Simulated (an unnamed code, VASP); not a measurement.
## YSb in two plane-wave programs

One calculation is typed for both programs; each brings its own data sets and cutoff. How far apart do they land?

Program: the unnamed code. Level of theory: plane waves, with VASP 6.6.1 beside it; band structure at LDA, band structure at LDA, spin-orbit coupling and band structure at r2SCAN, spin-orbit coupling. Results are calculated unless marked as measured.

## Step 1: Set-up

It takes space group Fm-3m (No. 225, cubic). Conventional cell: a = 6.063 Å, b = 6.063 Å, c = 6.063 Å, α = 90.00°, β = 90.00°, γ = 90.00°. Nearest to Sb lie 6 Y at 3.03 Å. Nearest to Y lie 6 Sb at 3.03 Å. Farther neighbours are not listed.

Structure file:

```cif
data_structure
_symmetry_space_group_name_H-M 'Fm-3m'
_symmetry_Int_Tables_number 225
_cell_length_a 6.0627
_cell_length_b 6.0627
_cell_length_c 6.0627
_cell_angle_alpha 90.000
_cell_angle_beta 90.000
_cell_angle_gamma 90.000
_cell_volume 222.84
loop_
_atom_site_label
_atom_site_type_symbol
_atom_site_symmetry_multiplicity
_atom_site_Wyckoff_symbol
_atom_site_fract_x
_atom_site_fract_y
_atom_site_fract_z
_atom_site_occupancy
Sb1 Sb 4 a 0.00000 0.00000 0.00000 1
Y1 Y 4 b 0.50000 0.00000 0.00000 1
```

## Step 2: unnamed code: band structure, LDA

The unnamed code runs on its default PAW (the set named soft_2) files.

The same path points are solved in both programs, so levels can be compared one by one.

Contents of input.yaml:

```yaml
crystal:
  lattice:
    - [0.0, 3.0313417579, 3.0313417579]
    - [3.0313417579, 0.0, 3.0313417579]
    - [3.0313417579, 3.0313417579, 0.0]
  atoms:
    - { symbol: Sb, position: [0.0, 0.0, 0.0] }
    - { symbol: "Y", position: [0.5, 0.5, 0.5] }
hamiltonian:
  xc: lda
  pseudopotentials: { kind: paw }
kpoints:
  mp_grid: { grid: [6, 6, 6] }
  band_path:
    path:
      - [0.0, 0.0, 0.0]
      - [0.16667, 0.0, 0.16667]
      - [0.33333, 0.0, 0.33333]
      - [0.5, 0.0, 0.5]
      - [0.5, 0.08333, 0.58333]
      - [0.5, 0.19444, 0.69444]
      - [0.5, 0.25, 0.75]
      - [0.45833, 0.29167, 0.75]
      - [0.40278, 0.34722, 0.75]
      - [0.375, 0.375, 0.75]
      - [0.20833, 0.20833, 0.41667]
      - [0.08333, 0.08333, 0.16667]
      - [0.0, 0.0, 0.0]
      - [0.22222, 0.22222, 0.22222]
      - [0.38889, 0.38889, 0.38889]
      - [0.51389, 0.47222, 0.51389]
      - [0.55556, 0.38889, 0.55556]
      - [0.61111, 0.27778, 0.61111]
      - [0.61111, 0.25, 0.63889]
      - [0.56944, 0.25, 0.68056]
      - [0.51389, 0.25, 0.73611]
      - [0.5, 0.27778, 0.72222]
      - [0.5, 0.38889, 0.61111]
      - [0.5, 0.47222, 0.52778]
      - [0.48611, 0.48611, 0.52778]
      - [0.43056, 0.43056, 0.63889]
      - [0.38889, 0.38889, 0.72222]
      - [0.59722, 0.19444, 0.59722]
      - [0.55556, 0.11111, 0.55556]
      - [0.5, 0.0, 0.5]
    npoints: 1
scf:
  occupations: { method: gaussian, width: 0.03 }
  n_extra_bands: 7
output:
  forces: true
  stress: true
  eigenvalues: true
```

The run is started by

```console
> dft run input.yaml --threads 2 --pin off --max-ram 4608MiB --backend cpu --events-out ev --progress --plain --runs-dir out
```

Numbers of over 12 decimals in the logs are rounded to 6 here.

Log:

```text
scf.n_extra_bands = 7 over 13 filled bands (N_el = 26.0): the run solves 20 bands
Engine: dft, x86_64-unknown-linux-gnu
Pseudopotentials: kind: paw
Pseudopotential: Sb, paw, valence charge 15, recommended cutoff 420 eV (normal), Sb.paw
Pseudopotential: Y, paw, valence charge 11, recommended cutoff 420 eV (normal), Y.paw
Functional definition: SPW92
  exchange = slater_x
  correlation = pw_c
Crystal: 2 atoms, lattice volume = 55.710 Å³
Basis set: ecut = 420 eV, 1067 PW (Γ)
Bands: 20, of which v1, the nominal top of the filled ones, is band 13 counted from 1 (12 counted from 0)
Symmetry: 48 space group operations
Space group: Fm-3m (ITA 225), of the structure as read, at distance tolerance 3.8e-5 Å
k-points: 16 of 216
Non-local potential: Sb, projectors of the file, l = 0: 2, l = 1: 2, l = 2: 2, l = 3: 2
Non-local potential: Y, projectors of the file, l = 0: 3, l = 1: 2, l = 2: 2, l = 3: 1
PAW form: soft (Blöchl's): semilocal exchange-correlation on the pseudo side does not see the compensation charge
PAW frozen core: Sb, regenerated for the run's functional, and the local potential with it (the file was generated under x = pbe(κ = 0.804, μ = 0.219515), c = pbe(β = 0.066725))
PAW frozen core: Y, regenerated for the run's functional, and the local potential with it (the file was generated under x = pbe(κ = 0.804, μ = 0.219515), c = pbe(β = 0.066725))
PAW one-centre angular grid: Sb, 590 points (default); XC on 64 Gauss nodes
PAW one-centre angular grid: Y, 590 points (default); XC on 64 Gauss nodes
Initial density: superposition of atomic densities (neutral atoms: chi_scale 0, normalization atom), corrected by the library's trained network
Initial wavefunctions: pseudopotential atomic-orbital guess
Functional: x = slater, c = lda
SCF iter   1: F=—  HF=-10083.859761 eV  |F-HF|=—  |Δ(HF+E_count)|=         —  Δρ=5.75e-3  dr2=7.04e-3  ethr=1.77e-3  ⟨swp⟩=6.0  Hψ=1658  notcnv=0
preconditioner: auto → none  [insulator: Δε(μ)=0.770 eV  Ē_g=8.195 eV  σ=0.030 eV  W_gap=0.61  n_scr=14 (ndim 8)  ℏωp=14.1 eV  f_vac=0.000  D(μ)=2.78/eV (n_scr^D=26)  ε∞_Penn≈3.9]
SCF iter   2: F=—  HF=-10083.856696 eV  |F-HF|=—  |Δ(HF+E_count)|=   3.07e-3  Δρ=2.63e-3  dr2=1.35e-3  ethr=2.71e-5  ⟨swp⟩=1.8  Hψ=501  notcnv=0  defer=5
SCF iter   3: F=—  HF=-10083.856414 eV  |F-HF|=—  |Δ(HF+E_count)|=   2.82e-4  Δρ=3.04e-4  dr2=4.09e-5  ethr=5.18e-6  ⟨swp⟩=2.0  Hψ=406  notcnv=0  defer=5
SCF iter   4: F=—  HF=-10083.856395 eV  |F-HF|=—  |Δ(HF+E_count)|=   1.89e-5  Δρ=6.43e-5  dr2=1.75e-6  ethr=1.57e-7  ⟨swp⟩=2.0  Hψ=485  notcnv=0  defer=5
SCF iter   5: F=—  HF=-10083.856396 eV  |F-HF|=—  |Δ(HF+E_count)|=   2.79e-7  Δρ=3.82e-5  dr2=7.67e-7  ethr=6.72e-9  ⟨swp⟩=1.5  Hψ=400  notcnv=0  defer=5
SCF iter   6: F=—  HF=-10083.856395 eV  |F-HF|=—  |Δ(HF+E_count)|=   2.50e-7  Δρ=1.55e-5  dr2=1.31e-7  ethr=2.95e-9  ⟨swp⟩=2.2  Hψ=481  notcnv=0  defer=5
SCF iter   7: F=-10083.856395 eV  HF=-10083.856395 eV  |F-HF|=7.38e-9  |Δ(HF+E_count)|=   5.94e-8  Δρ=3.51e-6  dr2=6.85e-9  ethr=3.85e-10  ⟨swp⟩=8.4  Hψ=1180  notcnv=0
SCF 1 converged in 7 iterations: F = -10083.856395 eV  dr2 = 6.85e-9
  greatest PAW one-centre occupation: 0.998 electrons in one spin orbital (limit 2), on the Sb atom at site 0 (counted from 0), in its partial waves of l = 2
NSCF: frozen V_eff on 30 k-points
SCF converged after 7 iterations
Free energy (F): -10083.856395 eV
Harris-Foulkes:  -10083.856395 eV  (|F-HF|=7.38e-9)
Internal energy: -10083.855326 eV  (E = F + TS)
E sigma→0 (E₀):  -10083.855861 eV
Entropy (-TS):   -0.001069 eV (-0.535 meV/atom)
Fermi energy:    10.311814 eV
--- Per-component energies (eV) ---
  E_band       = -256.041557
  E_kinetic    = 517.181261
  E_local      = -2155.143053  (includes V_loc(G=0)·N_el)
  E_nonlocal   = 421.369749
  E_hartree    = 907.021471
  E_xc         = -311.446540
  E_vxc        = -298.368479  (∫ρ·V_xc dr)
  E_paw        = -7152.758427  (= ΣΔE_a)
  E_vpaw       = -555.127694  (= ΣTr[D̂ρ^β])
  E_aug_tail   = -0.000001  (compensation charges beyond the density's cutoff)
  E_ewald      = -2310.968196
  E_core_change = 0.888409  (= ΣΔE_core)
  E_smearing   = -0.001069  (= −TS)
  E_closure    = -0.000000  (closes the sum)
  Σ components = -10083.856395   (vs F -10083.856395, Δ=0.00e0)
--- Forces (eV/Å), atoms counted from 1 ---
  atom   1  Sb    -0.00000000    -0.00000000    -0.00000000
  atom   2  Y      0.00000000    -0.00000000    -0.00000000
  max |Σ_I F_I| component: 3.33e-29 eV/Å
--- Stress (GPa, compression-positive) ---
       -0.153977       0.000000      -0.000000
        0.000000      -0.153977       0.000000
       -0.000000      -0.000000      -0.153977
  P = ⅓ Tr σ = -0.1540 GPa (-1.540 kbar)
--- Band table (eV; the first three rows and the last of 16) ---
  k-point 0: bands = [... 9 lower, 0.4074, 11.3820, 11.3820, 11.3820, 11.6026, 11.6026, 11.6026, 12.3228, ... 3 higher]
  k-point 1: bands = [... 9 lower, 0.7195, 9.3018, 10.0527, 10.0527, 12.0260, 12.0260, 12.2452, 14.0299, ... 3 higher]
  k-point 2: bands = [... 9 lower, 1.4926, 7.1575, 9.0164, 9.0164, 12.7399, 12.8785, 12.8785, 15.8818, ... 3 higher]
  k-point 15: bands = [... 9 lower, 1.8130, 7.8011, 8.5067, 8.5478, 11.9257, 13.4838, 13.7353, 14.2620, ... 3 higher]
```

The job ended after 1 s (2 threads of Intel Xeon Platinum 8375C at 2.90GHz (Ice Lake), shared host; peak memory 0.37 GiB; 1.8 s of CPU time).

Reading the cycles: dr2 is the Hartree energy of the density residual (eV), the measure of convergence; HF is the Harris–Foulkes estimate of the energy, which meets the free energy F at convergence.

## Step 3: VASP: band structure, LDA

The same cell, functional (in two slightly different forms), mesh and smearing now go to VASP, with its own data sets and cutoff.

Lines of VASP's logs that name or quote its potential files are left out.

Contents of INCAR:

```
SYSTEM = YSb
PREC = Accurate
ENCUT = 350
EDIFF = 1E-06
NELM = 100
ISMEAR = 0
SIGMA = 0.03
LREAL = .FALSE.
ALGO = Normal
GGA = CA
NBANDS = 20
LORBIT = 11
LWAVE = .FALSE.
LCHARG = .FALSE.
KPAR = 4
LASPH = .TRUE.
```

Contents of POSCAR:

```
YSb
1.0
    0.0000000000      3.0313417579      3.0313417579
    3.0313417579      0.0000000000      3.0313417579
    3.0313417579      3.0313417579      0.0000000000
Sb Y
1 1
Direct
    0.0000000000      0.0000000000      0.0000000000
    0.5000000000      0.5000000000      0.5000000000
```

Contents of KPOINTS:

```
Automatic mesh
0
Gamma
6 6 6
0 0 0
```

Contents of KPOINTS_OPT:

```
Line mode
10
Line-mode
Reciprocal
  0.00000000   0.00000000   0.00000000 GAMMA
  0.50000000   0.00000000   0.50000000 X

  0.50000000   0.00000000   0.50000000 X
  0.50000000   0.25000000   0.75000000 W

  0.50000000   0.25000000   0.75000000 W
  0.37500000   0.37500000   0.75000000 K

  0.37500000   0.37500000   0.75000000 K
  0.00000000   0.00000000   0.00000000 GAMMA

  0.00000000   0.00000000   0.00000000 GAMMA
  0.50000000   0.50000000   0.50000000 L

  0.50000000   0.50000000   0.50000000 L
  0.62500000   0.25000000   0.62500000 U

  0.62500000   0.25000000   0.62500000 U
  0.50000000   0.25000000   0.75000000 W

  0.50000000   0.25000000   0.75000000 W
  0.50000000   0.50000000   0.50000000 L

  0.50000000   0.50000000   0.50000000 L
  0.37500000   0.37500000   0.75000000 K

  0.62500000   0.25000000   0.62500000 U
  0.50000000   0.00000000   0.50000000 X
```

The projector-augmented-wave data sets are Sb and Y_sv (LDA family, release 64).

The run is started by

```console
> mpirun -np 4 vasp_std
```

Log:

```text
[banner, memory and clock lines left out]
running    4 mpi-ranks, on    1 nodes
 distrk:  each k-point on    1 cores,    4 groups
 distr:  one band on    1 cores,    1 groups

 POSCAR found type information on POSCAR SbY
 POSCAR found :  2 types and       2 ions
 LDA part: xc-table for (Slater(with rela. corr.)+CA(PZ))
 , standard interpolation
 POSCAR, INCAR and KPOINTS ok, starting setup
 FFT: planning ... GRIDC
 FFT: planning ... GRID_SOFT
 FFT: planning ... GRID
 WAVECAR not read
 entering main loop
       N       E                     dE             d eps       ncg     rms          rms(c)
DAV:   1     0.460741353722E+02    0.46074E+02   -0.52313E+03   648   0.520E+02
DAV:   2    -0.115437027290E+02   -0.57618E+02   -0.54962E+02   848   0.148E+02
DAV:   3    -0.149173077870E+02   -0.33736E+01   -0.33222E+01   920   0.253E+01
DAV:   4    -0.150019408324E+02   -0.84633E-01   -0.84499E-01   784   0.381E+00
DAV:   5    -0.150038092453E+02   -0.18684E-02   -0.18683E-02   780   0.528E-01    0.279E+01
DAV:   6    -0.143004763281E+02    0.70333E+00   -0.37333E-01   676   0.400E+00    0.197E+01
DAV:   7    -0.142637518579E+02    0.36724E-01   -0.29585E-01   828   0.335E+00    0.323E+00
DAV:   8    -0.142251707476E+02    0.38581E-01   -0.10883E-01   668   0.216E+00    0.706E-01
DAV:   9    -0.142225346806E+02    0.26361E-02   -0.96514E-03   716   0.592E-01    0.284E-01
DAV:  10    -0.142223441418E+02    0.19054E-03   -0.63326E-04   796   0.126E-01    0.447E-01
DAV:  11    -0.142221062577E+02    0.23788E-03   -0.14418E-04   688   0.921E-02    0.177E-01
DAV:  12    -0.142220832749E+02    0.22983E-04   -0.75004E-05   744   0.514E-02    0.140E-01
DAV:  13    -0.142220806151E+02    0.26598E-05   -0.69833E-06   740   0.133E-02    0.133E-01
DAV:  14    -0.142220808233E+02   -0.20826E-06   -0.22439E-07   412   0.288E-03
   1 F= -.14222081E+02 E0= -.14221602E+02  d E =-.958429E-03
 Start KPOINTS_OPT (optional k-point list driver)
k-point batch [1-16\100]
       N       E                     dE             ncg
DAV:   1    -0.156901792034E+04   -0.65395E+04      656
DAV:   2    -0.247548144619E+04   -0.90646E+03      876
DAV:   3    -0.252499992576E+04   -0.49518E+02      924
DAV:   4    -0.252619669427E+04   -0.11968E+01      820
DAV:   5    -0.252621619372E+04   -0.19499E-01      800
DAV:   6    -0.252621679011E+04   -0.59639E-03      840
DAV:   7    -0.252621681280E+04   -0.22691E-04      764
DAV:   8    -0.252621681415E+04   -0.13489E-05      632
DAV:   9    -0.252621681420E+04   -0.50400E-07      468
[...]
k-point batch [97-100\100]
       N       E                     dE             ncg
DAV:   1     0.470706366957E+04   -0.21636E+04      176
DAV:   2     0.450082735850E+04   -0.20624E+03      224
DAV:   3     0.448859495553E+04   -0.12232E+02      240
DAV:   4     0.448842195260E+04   -0.17300E+00      188
DAV:   5     0.448841778378E+04   -0.41688E-02      204
DAV:   6     0.448841756606E+04   -0.21772E-03      208
DAV:   7     0.448841756177E+04   -0.42820E-05      216
DAV:   8     0.448841756164E+04   -0.13824E-06      156
```

From OUTCAR (step 3):

```text
ion  position               nearest neighbor table
   1  0.000  0.000  0.000-   2 3.03   2 3.03   2 3.03   2 3.03   2 3.03   2 3.03
   2  0.500  0.500  0.500-   1 3.03   1 3.03   1 3.03   1 3.03   1 3.03   1 3.03

  LATTYP: Found a face centered cubic cell.
 ALAT       =     6.0626835158

 Subroutine GETGRP returns: Found 48 space group operations
 (whereof 48 operations were pure point group operations)

The static configuration has the point symmetry O_h .

 Found     16 irreducible k-points:

   k-points           NKPTS =     16   k-points in BZ     NKDIM =     16   number of bands    NBANDS=     20

   dimension x,y,z NGX =    28 NGY =   28 NGZ =   28
   dimension x,y,z NGXF=    56 NGYF=   56 NGZF=   56

   ENCUT  =  350.0 eV  25.72 Ry    5.07 a.u.   6.54  6.54  6.54*2*pi/ulx,y,z

   NELECT =      16.0000    total number of electrons

 k-points in reciprocal lattice and weights: Automatic mesh
   0.00000000  0.00000000  0.00000000       0.005
   0.16666667  0.00000000  0.00000000       0.037
   0.33333333  0.00000000  0.00000000       0.037
   0.50000000  0.00000000  0.00000000       0.019
   0.16666667  0.16666667  0.00000000       0.028
   0.33333333  0.16666667  0.00000000       0.111
   0.50000000  0.16666667  0.00000000       0.111
  -0.33333333  0.16666667  0.00000000       0.111
  -0.16666667  0.16666667  0.00000000       0.056
[...]
-0.33333333  0.33333333  0.16666667       0.111
  -0.33333333  0.50000000  0.16666667       0.056

 average (electrostatic) potential at core
       1 -86.9906       2 -35.0746

 E-fermi :   5.2495

 k-point     1 :       0.0000    0.0000    0.0000
  band No.  band energies     occupation
      1     -36.9385      2.00000
      2     -17.0461      2.00000
      3     -17.0461      2.00000
      4     -17.0461      2.00000
      5      -4.6230      2.00000
      6       6.3346      0.00000
      7       6.3346      0.00000
      8       6.3346      0.00000
      9       6.5212      0.00000
     10       6.5212      0.00000
    ...

 k-point     2 :       0.1667    0.0000    0.0000
  band No.  band energies     occupation
    ...
      4     -17.0472      2.00000
      5      -4.3071      2.00000
      6       4.2441      2.00000
      7       4.9892      2.00000
      8       4.9892      2.00000
      9       6.9448      0.00000
     10       6.9448      0.00000
     11       7.1768      0.00000
     12       8.9598      0.00000
     13       8.9598      0.00000
    ...

 k-point     3 :       0.3333    0.0000    0.0000
  band No.  band energies     occupation
    ...
      4     -17.0496      2.00000
      5      -3.5227      2.00000
      6       2.0932      2.00000
      7       3.9497      2.00000
      8       3.9497      2.00000
      9       7.6691      0.00000
     10       7.7956      0.00000
     11       7.7956      0.00000
     12      10.8123      0.00000
     13      11.1799      0.00000
    ...

  Total        0.0404898      0.0404898      0.0404898      0.0000000      0.0000000     -0.0000000
  in kB        1.1644517      1.1644517      1.1644517      0.0000000      0.0000000     -0.0000000
  external PRESSURE =       1.1644517 kB  Pullay stress =       0.0000000 kB

  energy-cutoff  :      350.00
  volume of cell :       55.71
      direct lattice vectors                 reciprocal lattice vectors
     0.000000000  3.031341758  3.031341758    -0.164943461  0.164943461  0.164943461
     3.031341758  0.000000000  3.031341758     0.164943461 -0.164943461  0.164943461
     3.031341758  3.031341758  0.000000000     0.164943461  0.164943461 -0.164943461

 POSITION                                       TOTAL-FORCE (eV/Angst)
 -----------------------------------------------------------------------------------
      0.00000      0.00000      0.00000         0.000000     -0.000000     -0.000000
      3.03134      3.03134      3.03134         0.000000      0.000000      0.000000
 -----------------------------------------------------------------------------------
    total drift:                                0.000000      0.000000      0.000000

  FREE ENERGIE OF THE ION-ELECTRON SYSTEM (eV)
  ---------------------------------------------------
  free  energy   TOTEN  =       -14.2220808233 eV

  energy  without entropy=      -14.2211223943  energy(sigma->0) =      -14.22160161

 total charge
# of ion       s       p       d       f       tot
--------------------------------------------------
    1        1.127   1.482   0.017   0.000   2.625
    2        2.177   6.340   1.028   0.030   9.575
--------------------------------------------------
tot          3.303   7.821   1.045   0.030  12.200

[... 3 further parts left out ...]
```

The k-mesh is coarse for a metal.

The run ends at a pressure of 0.12 GPa.

## Step 4: Differences

Known differences besides the PAW data sets themselves: the two LDA forms differ slightly; the data sets hold 26 valence electrons in the unnamed code (default PAW (the set named soft_2) files) and 16 in VASP; the cutoff is 420 eV in the unnamed code and 350 eV in VASP; the unnamed code makes its cores anew for this functional, VASP keeps those of its LDA data sets. Total energies have different zeros and are not compared.

Both answers:

| quantity | unnamed code | VASP | difference |
| --- | --- | --- | --- |
| pressure (GPa) | -0.15 | 0.12 | -0.27 |

Levels from 3 eV below to 2 eV above the Fermi level differ by 9 meV r.m.s. and 20 meV at most; each VASP level is matched to the nearest of the unnamed code, which flatters the figure a little.

[end of part 1 of 2]

[Lines on the potential files, build, host, timing and source positions are cut from VASP's logs without a mark.]

[Logs are printed without paths, hosts, clocks, repeated set-up lines and the standing remarks that a program may print on its own settings, such as how far it seeks lower states.]

[Hosts, paths, dates, database ids (printed as entryN), source tags and the programs' standing remarks are cut or masked in the printed files.]
